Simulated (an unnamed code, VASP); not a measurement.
# Te2Mo in two plane-wave programs, part 2 of 2

Aim: how closely do two programs agree when they are given the same cell, functional and k mesh? The cell is taken from a series of runs on this material, whose earlier steps may have relaxed, scaled, displaced or heated it; both programs get it as it stands.

VASP 6.6.1 and the unnamed code.

So far: The structure; VASP: zone-centre phonons, PBE with D3(BJ).

In doubt: the program warns that the response may not be converged on this k-mesh, which bears on the force constants and all frequencies.

### 3. The unnamed code: zone-centre phonons, PBE with D3(BJ)

Level of this step: the unnamed code beside VASP: Kohn-Sham DFT, plane waves, PBE with D3(BJ) (unnamed code).

The unnamed code runs on its PAW soft_1 files.

The same cell, functional and mesh now go to the unnamed code, which takes its cutoff from its data sets.

input.yaml reads:

```yaml
crystal:
  lattice:
    - [3.4802912423, 0.0, 0.0]
    - [-1.7401456211, 3.0140206284, 0.0]
    - [0.0, 0.0, 13.5535909317]
  atoms:
    - { symbol: Mo, position: [0.3333333333, 0.6666666667, 0.25] }
    - { symbol: Mo, position: [0.6666666667, 0.3333333333, 0.75] }
    - { symbol: Te, position: [0.3333333333, 0.6666666667, 0.6157756048] }
    - { symbol: Te, position: [0.6666666667, 0.3333333333, 0.1157756048] }
    - { symbol: Te, position: [0.3333333333, 0.6666666667, 0.8842243952] }
    - { symbol: Te, position: [0.6666666667, 0.3333333333, 0.3842243952] }
kpoints:
  mp_grid: { grid: [9, 9, 2] }
hamiltonian:
  xc: pbe
  dispersion: d3bj
  pseudopotentials: { kind: paw, paw: { folder: soft_1 } }
scf:
  occupations: { method: fixed }
output:
  eigenvalues: true
phonons:
  method: dfpt
  dielectric: true
  rigid_motions: translations
```

Started as:

```bash
$ dft run input.yaml --threads 4 --pin off --max-ram 16384MiB --backend cpu --events-out ev --progress --plain --runs-dir out
```

Numbers of over 12 decimals in the logs are rounded to 6 here.

What it wrote:

```text
Engine: dft, aarch64-unknown-linux-gnu
Pseudopotentials: kind: paw
Pseudopotential: Mo, paw, valence charge 14, recommended cutoff 420 eV (normal), soft_1/Mo.paw
Pseudopotential: Te, paw, valence charge 16, recommended cutoff 420 eV (normal), soft_1/Te.paw
Functional definition: PBE
  parameter kappa = 0.804
  parameter beta = 0.066725
  exchange = pbe_x(kappa = kappa, mu = beta*pi^2/3)
  correlation = pbe_c(beta = beta)
Crystal: 6 atoms, lattice volume = 142.173 Å³
Basis set: ecut = 420 eV, 2775 PW (Γ), exchange–correlation on 48×48×192 points (8 copies of the dense FFT grid, shifted against one another)
Bands: 56, of which v1, the nominal top of the filled ones, is band 46 counted from 1 (45 counted from 0)
Symmetry: 24 space group operations
k-points: 50 of 162 (irreducible under 2 space group operations, time reversal used)
Non-local potential: Mo, projectors of the file, l = 0: 3, l = 1: 2, l = 2: 2, l = 3: 1
Non-local potential: Te, projectors of the file, l = 0: 2, l = 1: 2, l = 2: 2, l = 3: 1
PAW form: soft (Blöchl's): semilocal exchange-correlation on the pseudo side does not see the compensation charge
PAW one-centre angular grid: Mo, 590 points (default); XC on 64 Gauss nodes
PAW one-centre angular grid: Te, 590 points (default); XC on 64 Gauss nodes
Initial density: superposition of atomic densities (chi_scale 0.1, normalization cell, long waves kept (reshape's long-wave potential 0.01 eV rms))
Initial wavefunctions: pseudopotential atomic-orbital guess
Functional: x = pbe(κ = 0.804, μ = 0.219515), c = pbe(β = 0.066725)
SCF iter   1: F=—  HF=-37838.468902 eV  |F-HF|=—  |Δ(HF+E_count)|=         —  Δρ=5.49e-2  dr2=6.02e0  ethr=3.10e-3  ⟨swp⟩=5.0  Hψ=9079  notcnv=0  defer=351
preconditioner: auto → Resta (q_TF=auto, 2.537 Å⁻¹)  ε∞=6.5  [insulator: Δε(μ)=0.592 eV  Ē_g=7.941 eV  n_scr=52 (ndim 8)  ℏωp=18.7 eV  f_vac=0.001  ε∞_Penn≈6.5]
SCF iter   2: F=—  HF=-37837.417810 eV  |F-HF|=—  |Δ(HF+E_count)|=    1.05e0  Δρ=2.09e-2  dr2=2.30e0  ethr=3.10e-3  ⟨swp⟩=3.0  Hψ=4927  notcnv=0  defer=364
SCF iter   3: F=—  HF=-37837.173027 eV  |F-HF|=—  |Δ(HF+E_count)|=   2.45e-1  Δρ=1.41e-2  dr2=4.03e-1  ethr=2.50e-3  ⟨swp⟩=2.0  Hψ=3002  notcnv=0  defer=346
SCF iter   4: F=—  HF=-37837.081377 eV  |F-HF|=—  |Δ(HF+E_count)|=   9.16e-2  Δρ=2.07e-3  dr2=7.66e-3  ethr=4.38e-4  ⟨swp⟩=2.2  Hψ=3780  notcnv=0  defer=379
SCF iter   5: F=—  HF=-37837.082213 eV  |F-HF|=—  |Δ(HF+E_count)|=   8.35e-4  Δρ=6.67e-4  dr2=1.03e-3  ethr=8.33e-6  ⟨swp⟩=2.2  Hψ=4012  notcnv=0  defer=395
SCF iter   6: F=—  HF=-37837.082390 eV  |F-HF|=—  |Δ(HF+E_count)|=   1.77e-4  Δρ=2.10e-4  dr2=1.11e-4  ethr=1.12e-6  ⟨swp⟩=2.0  Hψ=3641  notcnv=0  defer=397
SCF iter   7: F=—  HF=-37837.082426 eV  |F-HF|=—  |Δ(HF+E_count)|=   3.56e-5  Δρ=5.28e-5  dr2=4.31e-6  ethr=1.21e-7  ⟨swp⟩=2.0  Hψ=3402  notcnv=0  defer=270
SCF iter   8: F=—  HF=-37837.082432 eV  |F-HF|=—  |Δ(HF+E_count)|=   6.27e-6  Δρ=1.55e-5  dr2=4.31e-7  ethr=4.69e-9  ⟨swp⟩=2.6  Hψ=4735  notcnv=0  defer=124
SCF iter   9: F=—  HF=-37837.082432 eV  |F-HF|=—  |Δ(HF+E_count)|=   2.08e-7  Δρ=4.54e-6  dr2=2.22e-8  ethr=4.69e-10  ⟨swp⟩=2.0  Hψ=4826  notcnv=0  defer=124
SCF iter  10: F=—  HF=-37837.082432 eV  |F-HF|=—  |Δ(HF+E_count)|=   8.34e-9  Δρ=1.12e-6  dr2=2.17e-9  ethr=2.42e-11  ⟨swp⟩=2.0  Hψ=4875  notcnv=0  defer=124
SCF iter  11: F=-37837.082432 eV  HF=-37837.082432 eV  |F-HF|=3.64e-11  |Δ(HF+E_count)|=   1.17e-9  Δρ=2.19e-7  dr2=6.90e-11  ethr=1.00e-12  ⟨swp⟩=13.6  Hψ=19844  notcnv=0
SCF 1 converged in 11 iterations: F = -37837.082432 eV  dr2 = 6.90e-11
  greatest PAW one-centre occupation: 0.999 electrons in one spin orbital (limit 2), on the Mo atom at site 1 (counted from 0), in its partial waves of l = 0
NSCF: frozen V_eff on 4 k-points
DFPT response loops at Γ: preconditioner auto → Resta (q_TF=auto, 2.537 Å⁻¹)  ε∞=9.9 (no band partly filled); β = 1.00, the filter's whole step (`scf.mixing.beta` (0.50) is not read by the response loops at its default; to damp them type it under 1.00, their step now; it binds the ground state too); Broyden in place of MSR1
── the response to a field inside a basis, on 14×14×4 k-points: an SCF that follows is theirs, and a resumed run solves both again ──
Bands: 47, of which v1, the nominal top of the filled ones, is band 46 counted from 1 (45 counted from 0)
k-points: 112 of 784 (irreducible under 8 space group operations)
Initial density: handed on by an earlier stage of this run
Initial wavefunctions: pseudopotential atomic-orbital guess (no wavefunctions were taken with the density)
Eigensolver: Dense (112 Hₖ)
SCF iter   1: F=—  HF=-37836.679257 eV  |F-HF|=—  |Δ(HF+E_count)|=         —  Δρ=4.16e-4  dr2=1.48e-4  ethr=1.00e-1
preconditioner: auto → Resta (q_TF=auto, 2.537 Å⁻¹)  ε∞=11.1  [insulator: Δε(μ)=0.554 eV  Ē_g=5.881 eV  n_scr=52 (ndim 8)  ℏωp=18.7 eV  f_vac=0.006  ε∞_Penn≈11.1]
SCF iter   2: F=—  HF=-37836.679282 eV  |F-HF|=—  |Δ(HF+E_count)|=   2.47e-5  Δρ=2.42e-4  dr2=6.10e-5  ethr=1.61e-7
SCF iter   3: F=—  HF=-37836.679299 eV  |F-HF|=—  |Δ(HF+E_count)|=   1.67e-5  Δρ=6.91e-5  dr2=9.50e-6  ethr=6.63e-8
SCF iter   4: F=—  HF=-37836.679299 eV  |F-HF|=—  |Δ(HF+E_count)|=   9.02e-7  Δρ=4.77e-5  dr2=1.06e-5  ethr=1.03e-8
SCF iter   5: F=—  HF=-37836.679298 eV  |F-HF|=—  |Δ(HF+E_count)|=   1.03e-6  Δρ=9.95e-6  dr2=2.08e-7  ethr=1.03e-8
SCF iter   6: F=-37836.679299 eV  HF=-37836.679299 eV  |F-HF|=5.91e-9  |Δ(HF+E_count)|=   1.41e-7  Δρ=2.86e-6  dr2=2.27e-8  ethr=2.26e-10
SCF 1 converged in 6 iterations: F = -37836.679299 eV  dr2 = 2.27e-8
DFPT response loops at Γ: preconditioner auto → Resta (q_TF=auto, 2.537 Å⁻¹)  ε∞=10.4 (no band partly filled); β = 1.00, the filter's whole step (`scf.mixing.beta` (0.50) is not read by the response loops at its default; to damp them type it under 1.00, their step now; it binds the ground state too); Broyden in place of MSR1
WARN: field response: ε∞ stands inside a basis, on 14×14×4 points; the force constants stand on the 9×9×2 k-mesh, whose period is 11.55 times the interband length at k = (0.1111, 0.2222, 0.0000), direct gap 1.453 eV, under 14: take them and everything formed from them as unconverged, and compare with a denser kpoints.mp_grid
SCF converged after 11 iterations
Free energy (F): -37837.082432 eV
Harris-Foulkes:  -37837.082432 eV  (|F-HF|=3.64e-11)
Internal energy: -37837.082432 eV  (E = F + TS)
E sigma→0 (E₀):  -37837.082432 eV
Fermi energy:    13.475558 eV
--- Per-component energies (eV) ---
  E_band       = -1062.906206
  E_kinetic    = 1539.514836
  E_local      = -8170.028826  (includes V_loc(G=0)·N_el)
  E_nonlocal   = 565.320716
  E_hartree    = 3880.417182
  E_xc         = -844.115174
  E_vxc        = -849.863393  (∫ρ·V_xc dr)
  E_paw        = -25112.310819  (= ΣΔE_a)
  E_vpaw       = -1908.684636  (= ΣTr[D̂ρ^β])
  E_aug_tail   = 0.000470  (compensation charges beyond the density's cutoff)
  E_ewald      = -9692.488624
  E_disp       = -3.392192  (pairwise vdW)
  E_smearing   = -0.000000  (= −TS)
  E_closure    = 0.000000  (closes the sum)
  Σ components = -37837.082432   (vs F -37837.082432, Δ=0.00e0)
--- Band table (eV; the first three rows and the last of 50) ---
  k-point 0: bands = [... 42 lower, 12.4533, 12.4533, 13.3673, 13.4721, 16.3403, 16.3403, 16.5211, 16.5211, ... 6 higher]
  k-point 1: bands = [... 42 lower, 12.4256, 12.4256, 13.4451, 13.4451, 16.3803, 16.3803, 16.3803, 16.3803, ... 6 higher]
  k-point 2: bands = [... 42 lower, 12.2631, 12.3749, 13.2450, 13.4756, 15.8228, 15.8440, 15.9314, 16.0121, ... 6 higher]
  k-point 49: bands = [... 42 lower, 11.8454, 11.8454, 12.8139, 12.8139, 14.4645, 14.4645, 15.0827, 15.0827, ... 6 higher]
--- Phonons (Γ-DFPT): 4 representative perturbations + reference, on 50 of 162 k-points (Σ response iterations 15) ---
  k mesh reduced under 2 symmetry operations, with k and −k counted as one. Each operation leaves every solved perturbation unchanged. A smaller set is not considered because the run solves the response to a homogeneous field
  ASR residual: 4.630e-5 → 0.000e0 eV/Å²; symmetrization residual: 4.366e-5 eV/Å²
  pairwise dispersion correction: d3bj (s6 = 1.0, s8 = 0.7875, a1 = 0.4289, a2_bohr = 4.4407), with the weights of each atom's references fixed at the reference crystal's, and the forces and stress that the weights' published response gives there kept as a pressure on the atom's counted neighbours (hamiltonian.dispersion)
  ASR residual per site (eV/Å²): 4.63e-5 4.63e-5 7.36e-6 7.36e-6 7.36e-6 7.36e-6
  Γ frequencies (cm⁻¹): 0.00 0.00 0.00 34.19 34.19 51.67 117.01 117.01 120.49 120.49 171.10 179.46 235.47 235.47 235.52 235.52 285.08 292.19
  ε∞ (high-frequency dielectric tensor):
       20.900933     0.000000     0.000000
        0.000000    20.900933     0.000000
        0.000000     0.000000    13.931286
  ε⁰ (static dielectric tensor: ions relaxed, cell fixed):
       22.799461     0.000000     0.000000
        0.000000    22.799461    -0.000000
        0.000000    -0.000000    14.391664
  ε⁰ − ε∞ (ionic part):
        1.898528     0.000000    -0.000000
        0.000000     1.898528    -0.000000
       -0.000000    -0.000000     0.460378
  softest optical mode at Γ: 34.19 cm⁻¹; the repairs (sum rule, projections) moved no ω² at Γ by more than (1.54 cm⁻¹)²
  Born effective charges Z* (e; rows j = field, columns β = displacement):
    site 0:
        -3.25642   -0.00000   -0.00000
        -0.00000   -3.25642    0.00000
        -0.00000    0.00000   -1.94141
    site 1:
        -3.25642   -0.00000   -0.00000
        -0.00000   -3.25642    0.00000
        -0.00000    0.00000   -1.94141
    site 2:
         1.62821    0.00000   -0.00000
         0.00000    1.62821   -0.00000
        -0.00000   -0.00000    0.97071
    site 3:
         1.62821    0.00000    0.00000
         0.00000    1.62821    0.00000
         0.00000    0.00000    0.97071
    site 4:
         1.62821    0.00000    0.00000
         0.00000    1.62821    0.00000
         0.00000    0.00000    0.97071
    site 5:
[...]
Z* charge neutrality: 7.396e-3 e pre-enforcement
  solved inside a basis spanned on kpoints, on 14×14×4 k-points, its susceptibility summed on 16×16×4: ε∞ is read to err by 9.5e-2, Z* by 2.5e-2 e (field_mesh: kpoints solves on kpoints); Z* is corrected for what the basis lacks
  optical modes at Γ without the LO–TO term, one row a degenerate level:
      ω (cm⁻¹)  modes    IR ((D/Å)²/amu)
[...]
optical modes at Γ + LO–TO along q̂ = [1.0000, 0.0000, 0.0000]:
      ω (cm⁻¹)  modes    IR ((D/Å)²/amu)
[...]
optical modes at Γ + LO–TO along q̂ = [0.0000, 1.0000, 0.0000]:
      ω (cm⁻¹)  modes    IR ((D/Å)²/amu)
[...]
optical modes at Γ + LO–TO along q̂ = [0.0000, 0.0000, 1.0000]:
      ω (cm⁻¹)  modes    IR ((D/Å)²/amu)
[...]
117.01      2             0.0000
        120.49      2             0.0000
        171.10      1             0.0000
        179.46      1             0.0000
        235.47      2            14.0336
        235.52      2             0.0000
        289.75      1             2.4940
        292.19      1             0.0000
```

The job ended after 3 min (4 threads of Arm Neoverse V1, shared host; peak memory 2 GiB).

### 4. Comparison

Known differences besides the potentials themselves: fixed occupations in the unnamed code, narrow Gaussian smearing in VASP; the data sets hold 92 valence electrons in the unnamed code (on its PAW soft_1 files) and 52 in VASP; the cutoff is 420 eV in the unnamed code and 500 eV in VASP; the unnamed code takes the dispersion share of the force constants at frozen C6 weights, VASP differentiates the full forces; VASP uses finite displacements, the unnamed code perturbation theory. Total energies have different zeros and are not compared.

Both answers:

```
                    quantity  unnamed  VASP  difference
  optical mode 1 to 2 (cm⁻¹)    34.2   34.3        -0.1
       optical mode 3 (cm⁻¹)    51.7   51.5     +0.27 %
  optical mode 4 to 5 (cm⁻¹)   117.0  116.9     +0.07 %
  optical mode 6 to 7 (cm⁻¹)   120.5  120.4     +0.07 %
       optical mode 8 (cm⁻¹)   171.1  171.5     -0.22 %
       optical mode 9 (cm⁻¹)   179.5  179.8     -0.20 %
optical mode 10 to 13 (cm⁻¹)   235.5  235.3     +0.07 %
      optical mode 14 (cm⁻¹)   285.1  285.4     -0.09 %
      optical mode 15 (cm⁻¹)   292.2  292.7     -0.17 %
```

Modes are paired by rising frequency, not by their patterns, so a pair may set unlike modes beside each other; they are those without the splitting of longitudinal modes.

### 5. Results

| Quantity | Value |
| --- | --- |
| r.m.s. difference of the optical zone-centre modes, each program's sorted by frequency (zone-centre phonons, PBE with D3(BJ)) | 0.23 cm⁻¹ |

What this shows: The r.m.s. difference of the optical zone-centre modes, each program's sorted by frequency is 0.23 cm⁻¹ (zone-centre phonons, PBE with D3(BJ)). The data sets hold unlike numbers of valence electrons (92 in the unnamed code and 52 in VASP), so part of the differences may come from the potentials. How closely two codes agree says nothing of how well the functional describes the real material.

[Lines on the potential files, build, host, timing and source positions are cut from VASP's logs without a mark.]

[Logs are printed without paths, hosts, clocks, repeated set-up lines and the standing remarks that a program may print on its own settings, such as how far it seeks lower states.]

[Hosts, paths, dates, database ids (printed as entryN), source tags and the programs' standing remarks are cut or masked in the printed files.]

[VASP runs that did not converge can be left out without a line of their own.]
